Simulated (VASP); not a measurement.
# FeP (Pnma) in VASP: single point with r2SCAN

Aim: the single point of FeP with r2SCAN.

All numbers are computed with VASP 6.6.1; they aren't measurements. Logs are shortened: lines on timing, memory, paths and dates and some standing lists are left out, and cuts for length are marked.

**1. The cell of the first run**

The structure is orthorhombic, space group Pnma (No. 62). The conventional cell has a = 5.047 Å, b = 3.218 Å, c = 5.636 Å, α = 90.00°, β = 90.00°, γ = 90.00°. Within 2.9 Å of Fe (site symmetry m) lie 6 P at 2.21 to 2.34 Å and 4 Fe at 2.58 to 2.78 Å. Within 2.9 Å of P (site symmetry m) lie 6 Fe at 2.21 to 2.34 Å and 2 P at 2.67 Å.

**2. Single point, r2SCAN**

File POSCAR:

```
FeP
1.0
    5.0466176800      0.0000000000      0.0000000000
    0.0000000000      3.2176022900      0.0000000000
    0.0000000000      0.0000000000      5.6364949300
Fe P
4 4
Direct
    0.0015000000      0.2500000000      0.2007000000
    0.4985000000      0.7500000000      0.7007000000
    0.5015000000      0.2500000000      0.2993000000
    0.9985000000      0.7500000000      0.7993000000
    0.1926000000      0.2500000000      0.5775000000
    0.3074000000      0.7500000000      0.0775000000
    0.6926000000      0.2500000000      0.9225000000
    0.8074000000      0.7500000000      0.4225000000
```

File INCAR.step1:

```
PREC = Accurate
ENCUT = 520
ISMEAR = -1
SIGMA = 0.1
LREAL = F
LASPH = T
NELM = 100
NBANDS = 36
GGA = PE
ALGO = Normal
EDIFF = 1E-4
LWAVE = T
LCHARG = F
```

File INCAR.step2:

```
PREC = Accurate
ENCUT = 520
EDIFF = 1E-6
ISMEAR = -1
SIGMA = 0.1
LREAL = F
LASPH = T
NELM = 100
ALGO = Normal
ISIF = 2
LWAVE = F
LCHARG = F
METAGGA = R2SCAN
LMIXTAU = T
NBANDS = 36
ISTART = 1
```

File KPOINTS:

```
regular mesh
0
Gamma
  7 10 6
```

Potentials or basis: VASP PAW PBE potentials, release 64 (Fe, P).

On the command line:

```
cat potpaw_PBE.64/Fe/POTCAR potpaw_PBE.64/P/POTCAR > POTCAR
cp INCAR.step1 INCAR
mpirun -np 1 vasp_std > vasp.out
cp INCAR.step2 INCAR
mpirun -np 1 vasp_std > vasp.out
```

OUTCAR:

```text
PREC = Accurate
   ENCUT = 520
   EDIFF = 1E-6
   ISMEAR = -1
   LREAL = F
   LASPH = T
   NELM = 100
   ISIF = 2
   METAGGA = R2SCAN
   ISTART = 1

 ion  position               nearest neighbor table
   1  0.002  0.250  0.201-   7 2.21   8 2.26   8 2.26   5 2.33   6 2.34   6 2.34   3 2.58   3 2.58
                             4 2.78   4 2.78
   2  0.498  0.750  0.701-   8 2.21   7 2.26   7 2.26   6 2.33   5 2.34   5 2.34   4 2.58   4 2.58
                             3 2.78   3 2.78
   3  0.502  0.250  0.299-   5 2.21   6 2.26   6 2.26   7 2.33   8 2.34   8 2.34   1 2.58   1 2.58
                             2 2.78   2 2.78
   4  0.998  0.750  0.799-   6 2.21   5 2.26   5 2.26   8 2.33   7 2.34   7 2.34   2 2.58   2 2.58
                             1 2.78   1 2.78
   5  0.193  0.250  0.578-   3 2.21   4 2.26   4 2.26   1 2.33   2 2.34   2 2.34   8 2.67   8 2.67

   6  0.307  0.750  0.078-   4 2.21   3 2.26   3 2.26   2 2.33   1 2.34   1 2.34   7 2.67   7 2.67

   7  0.693  0.250  0.922-   1 2.21   2 2.26   2 2.26   3 2.33   4 2.34   4 2.34   6 2.67   6 2.67

   8  0.807  0.750  0.422-   2 2.21   1 2.26   1 2.26   4 2.33   3 2.34   3 2.34   5 2.67   5 2.67

  LATTYP: Found a simple orthorhombic cell.
 ALAT       =     3.2176022900
 B/A-ratio  =     1.5684404799
 C/A-ratio  =     1.7517686843

  Lattice vectors:

 A1 = (   0.0000000000,  -3.2176022900,   0.0000000000)
 A2 = (   5.0466176800,   0.0000000000,   0.0000000000)
 A3 = (   0.0000000000,   0.0000000000,   5.6364949300)

Analysis of symmetry for initial positions (statically):
=====================================================================
 Subroutine PRICEL returns:
 Original cell was already a primitive cell.

 Routine SETGRP: Setting up the symmetry group for a
 simple orthorhombic supercell.

 Subroutine GETGRP returns: Found  8 space group operations
 (whereof  2 operations were pure point group operations)
 out of a pool of  8 trial point group operations.

The static configuration has the point symmetry S_2 .
 The point group associated with its full space group is D_2h.

Analysis of symmetry for dynamics (positions and initial velocities):
=====================================================================
 Subroutine PRICEL returns:
 Original cell was already a primitive cell.

 Routine SETGRP: Setting up the symmetry group for a
 simple orthorhombic supercell.

 Subroutine GETGRP returns: Found  8 space group operations
 (whereof  2 operations were pure point group operations)
 out of a pool of  8 trial point group operations.

The dynamic configuration has the point symmetry S_2 .
[... 120 lines left out ...]
   POTIM  = 0.5000    time-step for ionic-motion
   TEBEG  =    0.0;   TEEND  =   0.0 temperature during run
   PSTRESS=    0.0 pullay stress
   NELECT =      52.0000    total number of electrons
   NUPDOWN=      -1.0000    fix difference up-down
   EMIN   =  10.00;   EMAX   =-10.00  energy-range for DOS
   EFERMI =   0.00;   METHOD = LEGACY
   ISMEAR =    -1;   SIGMA  =   0.10  broadening in eV -4-tet -1-fermi 0-gaus
   EFERMI_NEDOS =   21; number of points for ismear=-14 and -15
   IALGO  =     38    algorithm
   IMIX   =      4    mixing-type and parameters
     AMIX     =   0.40;   BMIX     =  1.00
     AMIX_MAG =   1.60;   BMIX_MAG =  1.00
  volume/ion in A,a.u.               =      11.44        77.21
  Fermi-wavevector in a.u.,A,eV,Ry     =   1.355903  2.562285 25.013946  1.838473
  Thomas-Fermi vector in A             =   2.482951
   LORBIT       =      0    0 simple, 1 ext, 2 COOP (PROOUT), +10 PAW based schemes
   METAGGA = R2SCAN    functional components
   LHFCALC =     F    Hartree Fock is set to
   AEXX    =    0.0000 exact exchange contribution
   IVDW    =     0    specifies the selected vdW correction
   LEPSILON=     F    determine dielectric tensor
   LRPA    =     F    only Hartree local field effects (RPA)
 non-spin polarized calculation
  energy-cutoff  :      520.00
  volume of cell :       91.53
 maximum number of plane-waves:      2490
 NGX is ok and might be reduce to    40
   NGX = 19   NGY = 11   NGZ = 21

 number of electron      52.0000018 magnetization

 Free energy of the ion-electron system (eV)
  ---------------------------------------------------
  ext. energy  EPLUGINS =         0.00000000
  ---------------------------------------------------
  free energy    TOTEN  =       -96.32223481 eV

  energy without entropy =      -96.06258148  energy(sigma->0) =      -96.19240814

 E-fermi :   9.0595     XC(G=0): -13.5909

 val. band max:        9.0529146884   @ k =   0.1429   0.4000   0.3333
 cond. band min:       9.0638151951   @ k =   0.1429   0.1000   0.0000
 fundamental gap:      0.0109005067
 Fermi energy:         9.0594982333

 k-point     1 :       0.0000    0.0000    0.0000
  band No.  band energies     occupation
      1      -6.4565      2.00000
      2      -3.6025      2.00000
      3      -2.0186      2.00000
      4      -1.6918      2.00000
      5       1.5067      2.00000
      6       1.5608      2.00000
[... 925 lines left out ...]
     35      13.8816      0.00000
     36      13.8816      0.00000

 [... further k-points ...]

------------------------ aborting loop because EDIFF is reached ----------------------------------------

  FORCE on cell =-STRESS in cart. coord.  units (eV):
  Direction    XX          YY          ZZ          XY          YZ          ZX
  --------------------------------------------------------------------------------------
  -------------------------------------------------------------------------------------
  Total       -1.9314230     -4.4525233     -1.8038612     -0.0000000      0.0000000      0.0000000
  in kB      -33.8100726    -77.9426006    -31.5770684     -0.0000000      0.0000000      0.0000000
  external PRESSURE =     -47.7765805 kB  Pullay stress =       0.0000000 kB

 VOLUME and BASIS-vectors are now :
 -----------------------------------------------------------------------------
  energy-cutoff  :      520.00
  volume of cell :       91.53
      direct lattice vectors                 reciprocal lattice vectors
     5.046617680  0.000000000  0.000000000     0.198152518  0.000000000  0.000000000
     0.000000000  3.217602290  0.000000000     0.000000000  0.310790430  0.000000000
     0.000000000  0.000000000  5.636494930     0.000000000  0.000000000  0.177415222

 POSITION                                       TOTAL-FORCE (eV/Angst)
 -----------------------------------------------------------------------------------
      0.00757      0.80440      1.13124        -0.130651     -0.000000      0.226924
      2.51574      2.41320      3.94949         0.130651      0.000000      0.226924
      2.53088      0.80440      1.68700        -0.130651      0.000000     -0.226924
      5.03905      2.41320      4.50525         0.130651      0.000000     -0.226924
      0.97198      0.80440      3.25508        -0.164723     -0.000000     -0.217120
      1.55133      2.41320      0.43683         0.164723      0.000000     -0.217120
      3.49529      0.80440      5.19967        -0.164723      0.000000      0.217120
      4.07464      2.41320      2.38142         0.164723      0.000000      0.217120
 -----------------------------------------------------------------------------------
    total drift:                                0.000000     -0.000000     -0.000000

  FREE ENERGIE OF THE ION-ELECTRON SYSTEM (eV)
  ---------------------------------------------------
  free  energy   TOTEN  =       -96.3222348068 eV

  energy  without entropy=      -96.0625814761  energy(sigma->0) =      -96.19240814
```

OSZICAR.step1:

```text
N       E                     dE             d eps       ncg     rms          rms(c)
DAV:   1     0.422003952193E+03    0.42200E+03   -0.21980E+04  6912   0.162E+03
DAV:   2    -0.212500553088E+02   -0.44325E+03   -0.42530E+03  6912   0.382E+02
DAV:   3    -0.635844640538E+02   -0.42334E+02   -0.39839E+02  8484   0.133E+02
DAV:   4    -0.660041068403E+02   -0.24196E+01   -0.23798E+01  9808   0.316E+01
DAV:   5    -0.660554779610E+02   -0.51371E-01   -0.51329E-01  9488   0.462E+00    0.325E+01
DAV:   6    -0.715731210535E+02   -0.55176E+01   -0.12100E+02 10104   0.134E+02    0.308E+01
DAV:   7    -0.593109374704E+02    0.12262E+02   -0.56765E+01  8768   0.106E+02    0.106E+01
DAV:   8    -0.595185895210E+02   -0.20765E+00   -0.64210E+00  8904   0.139E+01    0.378E+00
DAV:   9    -0.593693192385E+02    0.14927E+00   -0.41047E-01 10608   0.708E+00    0.140E+00
DAV:  10    -0.593626631011E+02    0.66561E-02   -0.50259E-02 10096   0.139E+00    0.447E-01
DAV:  11    -0.593618933248E+02    0.76978E-03   -0.52350E-03 10664   0.725E-01    0.227E-01
DAV:  12    -0.593615918427E+02    0.30148E-03   -0.70668E-04  7444   0.344E-01    0.120E-01
DAV:  13    -0.593615404613E+02    0.51381E-04   -0.11982E-04  3696   0.688E-02
   1 F= -.59361540E+02 E0= -.59225794E+02  d E =-.271494E+00
```

Run time: 6.7 min. Hardware: 1 thread of Intel Xeon 6975P-C (Granite Rapids), shared host; peak memory 0.36 GiB.

Results:

```
Free energy            : -96.3222 eV
Pressure               : -4.8 GPa
Largest force          : 0.273 eV/Å
Band gap on the k mesh : zero (bands 26 and 27 overlap by 0.34 eV)
```

Forces in eV/Å, atoms in the order of the input:
```
Fe  -0.131  0.000  0.227
Fe   0.131  0.000  0.227
Fe  -0.131  0.000 -0.227
Fe   0.131  0.000 -0.227
P   -0.165  0.000 -0.217
P    0.165  0.000 -0.217
P   -0.165  0.000  0.217
P    0.165  0.000  0.217
```

Stress tensor (GPa, compression positive):
```
-3.38  0.00  0.00
 0.00 -7.79  0.00
 0.00  0.00 -3.16
```

Caveat: the cell stands under tension; the PAW data sets were made with another functional, which shifts forces and pressure a little; the run has no spin polarisation.
